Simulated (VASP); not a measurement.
# LaAl2 (Fd-3m) in VASP: notebook

The runs below take LaAl2 through single point, relaxation of cell and atoms, with PBEsol.

Program: VASP 6.6.1. These are calculated values, not measurements. Logs are shortened: lines on timing, memory, paths and dates and some standing lists are left out, and cuts for length are marked.

### Step 1. The cell of the first run

It takes space group Fd-3m (No. 227, cubic). The conventional cell has a = 8.060 Å, b = 8.060 Å, c = 8.060 Å, α = 90.00°, β = 90.00°, γ = 90.00°. Within 4.4 Å of La (site symmetry -43m) lie 12 Al at 3.34 Å and 4 La at 3.49 Å. Al (site symmetry -3m) has 6 Al at 2.85 Å and 6 La at 3.34 Å within 3.8 Å.

### Step 2. Single point, PBEsol

The input, INCAR:

```
ALGO = Normal ; EDIFF = 1E-7
ENCUT = 520 ; GGA = PS
ISIF = 2 ; ISMEAR = -1
LASPH = T ; LCHARG = T
LELF = T ; LREAL = F
LVHAR = T ; LWAVE = F
NBANDS = 26 ; NELM = 80
PREC = Accurate ; SIGMA = 0.05
```

The input, KPOINTS:

```
k-points
0
Gamma
  8 8 8
```

The input, POSCAR:

```
LaAl2
1.0
    0.0000000000      4.0301355429      4.0301355429
    4.0301355429      0.0000000000      4.0301355429
    4.0301355429      4.0301355429      0.0000000000
La Al
2 4
Direct
    0.5000000000      0.5000000000      0.5000000000
    0.7500000000      0.7500000000      0.7500000000
    0.1250000000      0.1250000000      0.1250000000
    0.6250000000      0.1250000000      0.1250000000
    0.1250000000      0.6250000000      0.1250000000
    0.1250000000      0.1250000000      0.6250000000
```

Potentials or basis: VASP PAW PBE potentials, release 64 (La, Al).

Started as:

```
$ cat potpaw_PBE.64/La/POTCAR potpaw_PBE.64/Al/POTCAR > POTCAR
$ mpirun -np 1 vasp_std > vasp.out
```

OUTCAR:

```text
EDIFF = 1E-7
   ENCUT = 520
   GGA = PS
   ISIF = 2
   ISMEAR = -1
   LASPH = T
   LREAL = F
   NELM = 80
   PREC = Accurate

 ion  position               nearest neighbor table
   1  0.500  0.500  0.500-   5 3.34   6 3.34   4 3.34   6 3.34   4 3.34   5 3.34   3 3.34   3 3.34
                             3 3.34   4 3.34   5 3.34   6 3.34   2 3.49   2 3.49   2 3.49   2 3.49
   2  0.750  0.750  0.750-   4 3.34   5 3.34   4 3.34   6 3.34   5 3.34   6 3.34   3 3.34   6 3.34
                             3 3.34   3 3.34   4 3.34   5 3.34   1 3.49   1 3.49   1 3.49   1 3.49
   3  0.125  0.125  0.125-   4 2.85   5 2.85   6 2.85   6 2.85   5 2.85   4 2.85   1 3.34   2 3.34
                             1 3.34   2 3.34   1 3.34   2 3.34
   4  0.625  0.125  0.125-   3 2.85   6 2.85   5 2.85   3 2.85   5 2.85   6 2.85   2 3.34   1 3.34
                             2 3.34   1 3.34   1 3.34   2 3.34
   5  0.125  0.625  0.125-   3 2.85   6 2.85   3 2.85   4 2.85   6 2.85   4 2.85   1 3.34   2 3.34
                             1 3.34   2 3.34   1 3.34   2 3.34
   6  0.125  0.125  0.625-   3 2.85   3 2.85   4 2.85   5 2.85   5 2.85   4 2.85   1 3.34   2 3.34
                             1 3.34   2 3.34   1 3.34   2 3.34

  LATTYP: Found a face centered cubic cell.
 ALAT       =     8.0602710858

  Lattice vectors:

 A1 = (   0.0000000000,   4.0301355429,   4.0301355429)
 A2 = (   4.0301355429,   0.0000000000,   4.0301355429)
 A3 = (   4.0301355429,   4.0301355429,   0.0000000000)

Analysis of symmetry for initial positions (statically):
=====================================================================
 Subroutine PRICEL returns:
 Original cell was already a primitive cell.

 Routine SETGRP: Setting up the symmetry group for a
 face centered cubic supercell.

 Subroutine GETGRP returns: Found 48 space group operations
 (whereof 24 operations were pure point group operations)
 out of a pool of 48 trial point group operations.

The static configuration has the point symmetry T_d .
 The point group associated with its full space group is O_h .

Analysis of symmetry for dynamics (positions and initial velocities):
=====================================================================
 Subroutine PRICEL returns:
 Original cell was already a primitive cell.

 Routine SETGRP: Setting up the symmetry group for a
 face centered cubic supercell.

 Subroutine GETGRP returns: Found 48 space group operations
 (whereof 24 operations were pure point group operations)
 out of a pool of 48 trial point group operations.

[... 106 lines left out ...]
   LASPH  =      T    aspherical Exc in radial PAW
   ENCUT  =  520.0 eV  38.22 Ry    6.18 a.u.  10.60 10.60 10.60*2*pi/ulx,y,z
   NELM   =     80;   NELMIN=  2; NELMDL= -5     # of ELM steps
   EDIFF  = 0.1E-06   stopping-criterion for ELM
   LREAL  =      F    real-space projection
   EDIFFG = 0.1E-05   stopping-criterion for IOM
   NSW    =      0    number of steps for IOM
   IBRION =     -1    ionic relax: 0-MD 1-quasi-New 2-CG
   NFREE  =      0    steps in history (QN), initial steepest desc. (CG)
   ISIF   =      2    stress and relaxation
   ISYM   =      2    0-nonsym 1-usesym 2-fastsym
   POTIM  = 0.5000    time-step for ionic-motion
   TEBEG  =    0.0;   TEEND  =   0.0 temperature during run
   PSTRESS=    0.0 pullay stress
   NELECT =      34.0000    total number of electrons
   NUPDOWN=      -1.0000    fix difference up-down
   EMIN   =  10.00;   EMAX   =-10.00  energy-range for DOS
   EFERMI =   0.00;   METHOD = LEGACY
   ISMEAR =    -1;   SIGMA  =   0.05  broadening in eV -4-tet -1-fermi 0-gaus
   EFERMI_NEDOS =   21; number of points for ismear=-14 and -15
   IALGO  =     38    algorithm
   IMIX   =      4    mixing-type and parameters
     AMIX     =   0.40;   BMIX     =  1.00
     AMIX_MAG =   1.60;   BMIX_MAG =  1.00
  volume/ion in A,a.u.               =      21.82       147.24
  Fermi-wavevector in a.u.,A,eV,Ry     =   1.044491  1.973802 14.843440  1.090962
  Thomas-Fermi vector in A             =   2.179246
   LORBIT       =      0    0 simple, 1 ext, 2 COOP (PROOUT), +10 PAW based schemes
   GGA     = PS    functional components
   LHFCALC =     F    Hartree Fock is set to
   AEXX    =    0.0000 exact exchange contribution
   IVDW    =     0    specifies the selected vdW correction
   LEPSILON=     F    determine dielectric tensor
   LRPA    =     F    only Hartree local field effects (RPA)
 non-spin polarized calculation
  energy-cutoff  :      520.00
  volume of cell :      130.91
 maximum number of plane-waves:      3551
   NGX = 21   NGY = 21   NGZ = 21

 number of electron      34.0000004 magnetization

 Free energy of the ion-electron system (eV)
  ---------------------------------------------------
  ext. energy  EPLUGINS =         0.00000000
  ---------------------------------------------------
  free energy    TOTEN  =       -30.08273804 eV

  energy without entropy =      -30.04998364  energy(sigma->0) =      -30.06636084

 E-fermi :   8.3414     XC(G=0): -10.2704

 val. band max:        8.3353187010   @ k =  -0.2500   0.3750   0.1250
 cond. band min:       8.3595819882   @ k =  -0.3750   0.3750   0.0000
 fundamental gap:      0.0242632872
 Fermi energy:         8.3413764507

 k-point     1 :       0.0000    0.0000    0.0000
  band No.  band energies     occupation
      1     -24.1940      2.00000
      2     -23.8960      2.00000
      3      -8.2285      2.00000
      4      -8.2285      2.00000
      5      -8.2285      2.00000
      6      -7.5933      2.00000
[... 685 lines left out ...]
     25      10.4523      0.00000
     26      10.5401      0.00000

 [... further k-points ...]
[... 5 lines left out ...]
  --------------------------------------------------------------------------------------
  -------------------------------------------------------------------------------------
  Total        0.0115074      0.0115074      0.0115074     -0.0000000      0.0000000      0.0000000
  in kB        0.1408316      0.1408316      0.1408316     -0.0000000      0.0000000      0.0000000
  external PRESSURE =       0.1408316 kB  Pullay stress =       0.0000000 kB

 VOLUME and BASIS-vectors are now :
 -----------------------------------------------------------------------------
  energy-cutoff  :      520.00
  volume of cell :      130.91
      direct lattice vectors                 reciprocal lattice vectors
     0.000000000  4.030135543  4.030135543    -0.124065306  0.124065306  0.124065306
     4.030135543  0.000000000  4.030135543     0.124065306 -0.124065306  0.124065306
     4.030135543  4.030135543  0.000000000     0.124065306  0.124065306 -0.124065306

 POSITION                                       TOTAL-FORCE (eV/Angst)
 -----------------------------------------------------------------------------------
      4.03014      4.03014      4.03014        -0.000000     -0.000000     -0.000000
      6.04520      6.04520      6.04520         0.000000      0.000000      0.000000
      1.00753      1.00753      1.00753        -0.000000     -0.000000     -0.000000
      1.00753      3.02260      3.02260        -0.000000     -0.000000     -0.000000
      3.02260      1.00753      3.02260        -0.000000     -0.000000     -0.000000
      3.02260      3.02260      1.00753        -0.000000     -0.000000     -0.000000
 -----------------------------------------------------------------------------------
    total drift:                               -0.000000     -0.000000     -0.000000

  FREE ENERGIE OF THE ION-ELECTRON SYSTEM (eV)
  ---------------------------------------------------
  free  energy   TOTEN  =       -30.0827380434 eV

  energy  without entropy=      -30.0499836351  energy(sigma->0) =      -30.06636084
```

OSZICAR:

```text
N       E                     dE             d eps       ncg     rms          rms(c)
DAV:   1     0.317807317950E+03    0.31781E+03   -0.11974E+04  1508   0.159E+03
DAV:   2     0.138699813310E+02   -0.30394E+03   -0.29581E+03  2364   0.291E+02
DAV:   3    -0.270885527570E+02   -0.40959E+02   -0.39945E+02  2518   0.142E+02
DAV:   4    -0.300470624515E+02   -0.29585E+01   -0.28662E+01  2956   0.343E+01
DAV:   5    -0.302841107422E+02   -0.23705E+00   -0.23352E+00  2456   0.833E+00    0.509E+00
DAV:   6    -0.301589698242E+02    0.12514E+00   -0.59726E-01  2856   0.434E+00    0.273E+00
DAV:   7    -0.300887840631E+02    0.70186E-01   -0.66503E-02  2392   0.161E+00    0.764E-01
DAV:   8    -0.300820151978E+02    0.67689E-02   -0.22111E-02  2760   0.107E+00    0.212E-01
DAV:   9    -0.300823638197E+02   -0.34862E-03   -0.12717E-03  2640   0.264E-01    0.112E-01
DAV:  10    -0.300826406984E+02   -0.27688E-03   -0.14162E-03  2664   0.236E-01    0.363E-02
DAV:  11    -0.300826791999E+02   -0.38501E-04   -0.22776E-04  2816   0.851E-02    0.331E-02
DAV:  12    -0.300827143259E+02   -0.35126E-04   -0.15073E-04  2512   0.726E-02    0.176E-02
DAV:  13    -0.300827339167E+02   -0.19591E-04   -0.15924E-04  2776   0.634E-02    0.502E-03
DAV:  14    -0.300827371479E+02   -0.32312E-05   -0.69120E-05  2816   0.393E-02    0.326E-03
DAV:  15    -0.300827377807E+02   -0.63277E-06   -0.10608E-05  2520   0.230E-02    0.303E-03
DAV:  16    -0.300827379767E+02   -0.19604E-06   -0.32418E-06  2592   0.129E-02    0.492E-04
DAV:  17    -0.300827380434E+02   -0.66734E-07   -0.30023E-07  2200   0.461E-03
   1 F= -.30082738E+02 E0= -.30066361E+02  d E =-.327544E-01
```

stdout:

```text
POSCAR found type information on POSCAR LaAl
 POSCAR found :  2 types and       6 ions
 scaLAPACK will be used
 -----------------------------------------------------------------------------
|                                                                             |
|                                                                             |
|     You enforced a specific xc type in the INCAR file but a different       |
|     I HOPE YOU KNOW WHAT YOU ARE DOING!                                     |
|                                                                             |
 -----------------------------------------------------------------------------

 LDA part: xc-table for (Slater+PW92), standard interpolation
 POSCAR, INCAR and KPOINTS ok, starting setup
 FFT: planning ... GRIDC
 FFT: planning ... GRID_SOFT
 FFT: planning ... GRID
 WAVECAR not read
 entering main loop
```

It took 2.7 min on 1 thread of Intel Xeon Platinum 8259CL at 2.50GHz (Skylake/Cascade Lake), shared host; peak memory 0.31 GiB.

What came out:

* Free energy: -30.0827 eV
* Pressure: 0.0 GPa
* Band gap on the k mesh: zero (bands 17 and 18 overlap by 2.46 eV)

Caveat: the PAW data sets were made with another functional, which shifts forces and pressure a little; spin-orbit coupling is left out, which moves the levels of the heavy elements.

### Step 3. Relaxation of cell and atoms, PBEsol

This run uses another cell than the first one, of 22.38 Å³/atom.

The input, INCAR:

```
ALGO = Normal
EDIFF = 1E-6
EDIFFG = -0.01
ENCUT = 600
GGA = PS
IBRION = 2
ISIF = 3
ISMEAR = -1
LASPH = True
LCHARG = False
LREAL = False
LWAVE = False
NELM = 100
NSW = 80
PREC = Accurate
SIGMA = 0.05
```

KPOINTS is that of step 2.

Edit POSCAR of step 2 so:

```diff
@@ -2,5 +2,5 @@
 1.0
-    0.0000000000      4.0301355429      4.0301355429
-    4.0301355429      0.0000000000      4.0301355429
-    4.0301355429      4.0301355429      0.0000000000
+    0.0000000000      4.0644642000      4.0644642000
+    4.0644642000      0.0000000000      4.0644642000
+    4.0644642000      4.0644642000      0.0000000000
 La Al
```

Potentials or basis: VASP PAW PBE potentials, release 64 (La, Al).

Started as:

```
$ cat potpaw_PBE.64/La/POTCAR potpaw_PBE.64/Al/POTCAR > POTCAR
$ mpirun -np 1 vasp_std > vasp.out
```

Run time: 5.8 min. Hardware: 1 thread of Intel Xeon Platinum 8259CL at 2.50GHz (Skylake/Cascade Lake), shared host; peak memory 0.41 GiB.

It converged, with:

- Free energy: -30.0834 eV
- Relaxed volume: 21.82 Å³/atom
- Relaxed cell: a = 5.700 Å, b = 5.700 Å, c = 5.700 Å, α = 60.00°, β = 60.00°, γ = 60.00°
- Space group after relaxing (to 0.1 Å): Fd-3m (No. 227)
- Energy gained by relaxing: 3.0 meV/atom
- Ionic steps: 3
- Pressure after relaxing: 0.0 GPa
- Band gap on the k mesh: zero (bands 17 and 18 overlap by 2.46 eV)

The path:
```tsv
step	energy change (eV)	largest force (eV/Å)	pressure (GPa)	volume (Å³)
1	0.0000	0.0000	-1.71	134.29
2	-0.0155	0.0000	0.69	129.71
3	-0.0182	0.0000	0.01	130.95
```

Final structure:
```
La Al
1.0
     0.00000    4.03046    4.03046
     4.03046    0.00000    4.03046
     4.03046    4.03046    0.00000
La Al
2 4
Cartesian
  4.0305 4.0305 4.0305
  6.0457 6.0457 6.0457
  1.0076 1.0076 1.0076
  1.0076 3.0228 3.0228
  3.0228 1.0076 3.0228
  3.0228 3.0228 1.0076
```

Levels at points of the mesh, in eV from the Fermi level:
```
           k point  band 13  band 14  band 15  band 16  band 17  band 18  band 19  band 20  band 21
(0.00, 0.00, 0.00)    -2.95    -2.44    -2.44    -1.98    -1.98    -1.98     1.28     2.02     2.02
(0.50, 0.00, 0.00)    -2.83    -1.68    -1.68    -0.09     0.14     0.14     1.21     1.21     1.92
(0.50, 0.50, 0.00)    -2.64    -2.64    -0.57    -0.57     0.48     0.48     0.49     0.49     0.58
```

Caveat: the PAW data sets were made with another functional, which shifts forces and pressure a little; spin-orbit coupling is left out, which moves the levels of the heavy elements.

The gap in the log of VASP goes by the Fermi energy; the results here count the filled bands.